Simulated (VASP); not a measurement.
# SnPbSe2 (R-3m) in VASP: single point with r2SCAN

Aim: the single point of SnPbSe2 with r2SCAN.

All numbers are computed with VASP 6.6.1; they aren't measurements. Logs are shortened: lines on timing, memory, paths and dates and some standing lists are left out, and cuts for length are marked.

## 1. The cell of the first run

The structure is trigonal, space group R-3m (No. 166). Conventional cell: a = 4.314 Å, b = 4.314 Å, c = 21.130 Å, α = 90.00°, β = 90.00°, γ = 120.00°. Within 4.0 Å of Sn (site symmetry -3m) lie 6 Se at 3.02 Å. Pb (site symmetry -3m) has 6 Se at 3.08 Å within 4.1 Å. Se (site symmetry 3m) has 3 Sn at 3.02 Å and 3 Pb at 3.08 Å within 4.0 Å.

## 2. Single point, r2SCAN

Contents of POSCAR:

```
SnPbSe2
1.0
    2.1569009166      1.2452873248      7.0433770857
   -2.1569009166      1.2452873248      7.0433770857
    0.0000000000     -2.4905746497      7.0433770857
Sn Pb Se
1 1 2
Direct
    0.5000000000      0.5000000000      0.5000000000
    0.0000000000      0.0000000000      0.0000000000
    0.7526692261      0.7526692261      0.7526692261
    0.2473307739      0.2473307739      0.2473307739
```

Contents of INCAR.step1:

```
ALGO = Normal
EDIFF = 1E-4
ENCUT = 520
GGA = PE
ISMEAR = 1
LASPH = True
LCHARG = False
LREAL = False
LWAVE = True
NBANDS = 28
NELM = 80
PREC = Accurate
SIGMA = 0.02
```

Contents of INCAR.step2:

```
ALGO = Normal
EDIFF = 1E-7
ENCUT = 520
ISIF = 2
ISMEAR = 1
ISTART = 1
LASPH = True
LCHARG = True
LELF = True
LMIXTAU = True
LREAL = False
LVHAR = True
LWAVE = False
METAGGA = R2SCAN
NBANDS = 28
NELM = 80
PREC = Accurate
SIGMA = 0.02
```

Contents of KPOINTS:

```
k-points
0
Gamma
  7 7 7
```

Potentials or basis: VASP PAW PBE potentials, release 64 (Sn_d, Pb_d, Se).

Run with:

```
> cat potpaw_PBE.64/Sn_d/POTCAR potpaw_PBE.64/Pb_d/POTCAR potpaw_PBE.64/Se/POTCAR > POTCAR
> cp INCAR.step1 INCAR
> mpirun -np 1 vasp_std > vasp.out
> cp INCAR.step2 INCAR
> mpirun -np 1 vasp_std > vasp.out
```

OUTCAR:

```text
EDIFF = 1E-7
   ENCUT = 520
   ISIF = 2
   ISMEAR = 1
   ISTART = 1
   LASPH = True
   LREAL = False
   METAGGA = R2SCAN
   NELM = 80
   PREC = Accurate

 ion  position               nearest neighbor table
   1  0.500  0.500  0.500-   4 3.02   4 3.02   3 3.02   3 3.02   4 3.02   3 3.02
   2  0.000  0.000  0.000-   3 3.08   3 3.08   4 3.08   4 3.08   3 3.08   4 3.08
   3  0.753  0.753  0.753-   1 3.02   1 3.02   1 3.02   2 3.08   2 3.08   2 3.08
   4  0.247  0.247  0.247-   1 3.02   1 3.02   1 3.02   2 3.08   2 3.08   2 3.08

  LATTYP: Found a trigonal (rhomboedric) cell.
 ALAT       =     7.4707511575
 COS(alpha) =     0.8332899261

  Lattice vectors:

 A1 = (   2.1569009166,   1.2452873248,   7.0433770857)
 A2 = (  -2.1569009166,   1.2452873248,   7.0433770857)
 A3 = (   0.0000000000,  -2.4905746497,   7.0433770857)

Analysis of symmetry for initial positions (statically):
=====================================================================
 Subroutine PRICEL returns:
 Original cell was already a primitive cell.

 Routine SETGRP: Setting up the symmetry group for a
 trigonal (rhombohedral) supercell.

 Subroutine GETGRP returns: Found 12 space group operations
 (whereof 12 operations were pure point group operations)
 out of a pool of 12 trial point group operations.

The static configuration has the point symmetry D_3d.

Analysis of symmetry for dynamics (positions and initial velocities):
=====================================================================
 Subroutine PRICEL returns:
 Original cell was already a primitive cell.

 Routine SETGRP: Setting up the symmetry group for a
 trigonal (rhombohedral) supercell.

 Subroutine GETGRP returns: Found 12 space group operations
 (whereof 12 operations were pure point group operations)
 out of a pool of 12 trial point group operations.

The dynamic configuration has the point symmetry D_3d.

 Subroutine INISYM returns: Found 12 space group operations
 (whereof 12 operations are pure point group operations),
 and found     1 'primitive' translations

----------------------------------------------------------------------------------------

                                     Primitive cell

  volume of cell :     113.5094

  direct lattice vectors                    reciprocal lattice vectors
     2.156900917  1.245287325  7.043377086     0.231814079  0.133837921  0.047325783
    -2.156900917  1.245287325  7.043377086    -0.231814079  0.133837921  0.047325783
     0.000000000 -2.490574650  7.043377086     0.000000000 -0.267675842  0.047325783

  length of vectors
     7.470751157  7.470751157  7.470751157     0.271827309  0.271827309  0.271827309

  position of ions in fractional coordinates (direct lattice)
     0.500000000  0.500000000  0.500000000
     0.000000000  0.000000000  0.000000000
     0.752669226  0.752669226  0.752669226
     0.247330774  0.247330774  0.247330774

  ion indices of the primitive-cell ions
   primitive index   ion index
                 1           1
                 2           2
                 3           3
                 4           4

----------------------------------------------------------------------------------------

 KPOINTS: k-points

Automatic generation of k-mesh.
 Grid dimensions read from file:
 generate k-points for:    7    7    7

 Generating k-lattice:

  Cartesian coordinates                     Fractional coordinates (reciprocal lattice)
     0.033116297  0.019119703  0.006760826     0.142857143  0.000000000  0.000000000
    -0.033116297  0.019119703  0.006760826     0.000000000  0.142857143  0.000000000
     0.000000000 -0.038239406  0.006760826     0.000000000  0.000000000  0.142857143

  Length of vectors
     0.038832473  0.038832473  0.038832473

  Shift w.r.t. Gamma in fractional coordinates (k-lattice)
     0.000000000  0.000000000  0.000000000

 Subroutine IBZKPT returns following result:
 ===========================================

 Found     44 irreducible k-points:

 Following reciprocal coordinates:
            Coordinates               Weight
  0.000000  0.000000  0.000000      1.000000
  0.142857  0.000000  0.000000      6.000000
  0.285714  0.000000  0.000000      6.000000
  0.428571  0.000000  0.000000      6.000000
  0.142857  0.142857  0.000000      6.000000
  0.285714  0.142857  0.000000     12.000000
[... 16 lines left out ...]
  0.285714  0.285714  0.142857      6.000000
  0.428571  0.285714  0.142857     12.000000
 [... further k-points ...]
   k-points           NKPTS =     44   k-points in BZ     NKDIM =     44   number of bands    NBANDS=     28
   number of dos      NEDOS =    301   number of ions     NIONS =      4
   total plane-waves  NPLWV = 175616
   dimension x,y,z NGX =    56 NGY =   56 NGZ =   56
   dimension x,y,z NGXF=   112 NGYF=  112 NGZF=  112
   ions per type =               1   1   2
   NGX,Y,Z   is equivalent  to a cutoff of  12.46, 12.46, 12.46 a.u.
   NGXF,Y,Z  is equivalent  to a cutoff of  24.92, 24.92, 24.92 a.u.
 SYSTEM =  unknown system
   PREC   = accura    normal or accurate (medium, high low for compatibility)
   ISTART =      1    job   : 0-new  1-cont  2-samecut
   ICHARG =      0    charge: 1-file 2-atom 10-const
   ISPIN  =      1    spin polarized calculation?
   LNONCOLLINEAR =      F non collinear calculations
   LSORBIT =      F    spin-orbit coupling
   LASPH  =      T    aspherical Exc in radial PAW
   ENCUT  =  520.0 eV  38.22 Ry    6.18 a.u.  13.89 13.89 13.89*2*pi/ulx,y,z
   NELM   =     80;   NELMIN=  2; NELMDL=  0     # of ELM steps
   EDIFF  = 0.1E-06   stopping-criterion for ELM
   LREAL  =      F    real-space projection
   EDIFFG = 0.1E-05   stopping-criterion for IOM
   NSW    =      0    number of steps for IOM
   IBRION =     -1    ionic relax: 0-MD 1-quasi-New 2-CG
   NFREE  =      0    steps in history (QN), initial steepest desc. (CG)
   ISIF   =      2    stress and relaxation
   ISYM   =      2    0-nonsym 1-usesym 2-fastsym
   POTIM  = 0.5000    time-step for ionic-motion
   TEBEG  =    0.0;   TEEND  =   0.0 temperature during run
   PSTRESS=    0.0 pullay stress
   NELECT =      40.0000    total number of electrons
   NUPDOWN=      -1.0000    fix difference up-down
   EMIN   =  10.00;   EMAX   =-10.00  energy-range for DOS
   EFERMI =   0.00;   METHOD = LEGACY
   ISMEAR =     1;   SIGMA  =   0.02  broadening in eV -4-tet -1-fermi 0-gaus
   EFERMI_NEDOS =   21; number of points for ismear=-14 and -15
   IALGO  =     38    algorithm
   IMIX   =      4    mixing-type and parameters
     AMIX     =   0.40;   BMIX     =  1.00
     AMIX_MAG =   1.60;   BMIX_MAG =  1.00
  volume/ion in A,a.u.               =      28.38       191.50
  Fermi-wavevector in a.u.,A,eV,Ry     =   1.156336  2.185159 18.192537  1.337114
  Thomas-Fermi vector in A             =   2.292957
   LORBIT       =      0    0 simple, 1 ext, 2 COOP (PROOUT), +10 PAW based schemes
   METAGGA = R2SCAN    functional components
   LHFCALC =     F    Hartree Fock is set to
   AEXX    =    0.0000 exact exchange contribution
   IVDW    =     0    specifies the selected vdW correction
   LEPSILON=     F    determine dielectric tensor
   LRPA    =     F    only Hartree local field effects (RPA)
 non-spin polarized calculation
 Methfessel and Paxton  Order N= 1 SIGMA  =   0.02
  energy-cutoff  :      520.00
  volume of cell :      113.51
 maximum number of plane-waves:      3075
   NGX = 27   NGY = 27   NGZ = 27

 number of electron      40.0000005 magnetization

 Free energy of the ion-electron system (eV)
  ---------------------------------------------------
  ext. energy  EPLUGINS =         0.00000000
  ---------------------------------------------------
  free energy    TOTEN  =      -111.79472370 eV

  energy without entropy =     -111.79472708  energy(sigma->0) =     -111.79472483

 E-fermi :   5.3427     XC(G=0): -10.0552

 val. band max:        5.3258934424   @ k =   0.0000   0.0000   0.0000
 cond. band min:       5.4466701039   @ k =   0.0000   0.0000   0.0000
 fundamental gap:      0.1207766615
 Fermi energy:         5.3427310881

 k-point     1 :       0.0000    0.0000    0.0000
  band No.  band energies     occupation
      1     -17.1482      2.00000
      2     -17.1482      2.00000
      3     -17.1437      2.00000
      4     -17.1376      2.00000
      5     -17.1376      2.00000
      6     -12.5834      2.00000
[... 20 lines left out ...]
     27      11.6536      0.00000
     28      11.6783      0.00000

 k-point     2 :       0.1429    0.0000    0.0000
  band No.  band energies     occupation
      1     -17.1507      2.00000
      2     -17.1470      2.00000
      3     -17.1424      2.00000
      4     -17.1382      2.00000
      5     -17.1368      2.00000
      6     -12.5928      2.00000
[... 20 lines left out ...]
     27      11.1126      0.00000
     28      12.3330      0.00000

 k-point     3 :       0.2857    0.0000    0.0000
  band No.  band energies     occupation
      1     -17.1568      2.00000
      2     -17.1456      2.00000
      3     -17.1416      2.00000
      4     -17.1370      2.00000
      5     -17.1335      2.00000
      6     -12.6186      2.00000
[... 20 lines left out ...]
     27      10.7011      0.00000
     28      12.4299      0.00000

 k-point     4 :       0.4286    0.0000    0.0000
  band No.  band energies     occupation
      1     -17.1619      2.00000
      2     -17.1454      2.00000
      3     -17.1425      2.00000
      4     -17.1343      2.00000
      5     -17.1299      2.00000
      6     -12.6409      2.00000
[... 20 lines left out ...]
     27      10.7908      0.00000
     28      11.4890      0.00000

 k-point     5 :       0.1429    0.1429    0.0000
  band No.  band energies     occupation
      1     -17.1507      2.00000
      2     -17.1470      2.00000
      3     -17.1424      2.00000
      4     -17.1382      2.00000
      5     -17.1368      2.00000
      6     -12.5927      2.00000
[... 20 lines left out ...]
     27      11.5528      0.00000
     28      12.1096      0.00000

 k-point     6 :       0.2857    0.1429    0.0000
  band No.  band energies     occupation
      1     -17.1542      2.00000
      2     -17.1467      2.00000
      3     -17.1406      2.00000
      4     -17.1389      2.00000
      5     -17.1344      2.00000
      6     -12.6074      2.00000
[... 463 lines left out ...]
      5     -17.1299      2.00000
      6     -12.6406      2.00000
[... 20 lines left out ...]
     27      10.8646      0.00000
     28      11.7796      0.00000

 k-point    22 :      -0.1429    0.1429    0.1429
  band No.  band energies     occupation
      1     -17.1568      2.00000
      2     -17.1456      2.00000
      3     -17.1416      2.00000
      4     -17.1370      2.00000
      5     -17.1335      2.00000
      6     -12.6184      2.00000
[... 20 lines left out ...]
     27      11.3166      0.00000
     28      11.6150      0.00000

 k-point    23 :       0.2857    0.2857    0.1429
  band No.  band energies     occupation
      1     -17.1507      2.00000
      2     -17.1470      2.00000
      3     -17.1424      2.00000
      4     -17.1382      2.00000
      5     -17.1368      2.00000
      6     -12.5928      2.00000
[... 20 lines left out ...]
     27      11.5851      0.00000
     28      11.7299      0.00000

 k-point    24 :       0.4286    0.2857    0.1429
  band No.  band energies     occupation
      1     -17.1542      2.00000
      2     -17.1467      2.00000
      3     -17.1406      2.00000
      4     -17.1389      2.00000
      5     -17.1344      2.00000
      6     -12.6077      2.00000
[... 20 lines left out ...]
     27      10.7278      0.00000
     28      11.6823      0.00000

 [... further k-points ...]
[... 5 lines left out ...]
  --------------------------------------------------------------------------------------
  -------------------------------------------------------------------------------------
  Total       -0.0066848     -0.0066848      0.0211461      0.0000000     -0.0000000      0.0000000
  in kB       -0.0943553     -0.0943553      0.2984752      0.0000000     -0.0000000      0.0000000
  external PRESSURE =       0.0365882 kB  Pullay stress =       0.0000000 kB

 VOLUME and BASIS-vectors are now :
 -----------------------------------------------------------------------------
  energy-cutoff  :      520.00
  volume of cell :      113.51
      direct lattice vectors                 reciprocal lattice vectors
     2.156900917  1.245287325  7.043377086     0.231814079  0.133837921  0.047325783
    -2.156900917  1.245287325  7.043377086    -0.231814079  0.133837921  0.047325783
     0.000000000 -2.490574650  7.043377086     0.000000000 -0.267675842  0.047325783

 POSITION                                       TOTAL-FORCE (eV/Angst)
 -----------------------------------------------------------------------------------
      0.00000     -0.00000     10.56507        -0.000000     -0.000000      0.000000
      0.00000      0.00000      0.00000         0.000000     -0.000000     -0.000000
      0.00000     -0.00000     15.90400         0.000000      0.000000     -0.000187
      0.00000     -0.00000      5.22613         0.000000     -0.000000      0.000187
 -----------------------------------------------------------------------------------
    total drift:                               -0.000000     -0.000000      0.000000

  FREE ENERGIE OF THE ION-ELECTRON SYSTEM (eV)
  ---------------------------------------------------
  free  energy   TOTEN  =      -111.7947237010 eV

  energy  without entropy=     -111.7947270817  energy(sigma->0) =     -111.79472483
```

It took 17 min on 1 thread of AMD EPYC 9R45 (Zen 5), shared host; peak memory 0.52 GiB.

What came out:

| Item | Value |
| --- | --- |
| Free energy | -111.7947 eV |
| Pressure | 0.0 GPa |
| Band gap on the k mesh | 0.12 eV |

Caveat: the PAW data sets were made with another functional, which shifts forces and pressure a little; spin-orbit coupling is left out, which moves the levels of the heavy elements.
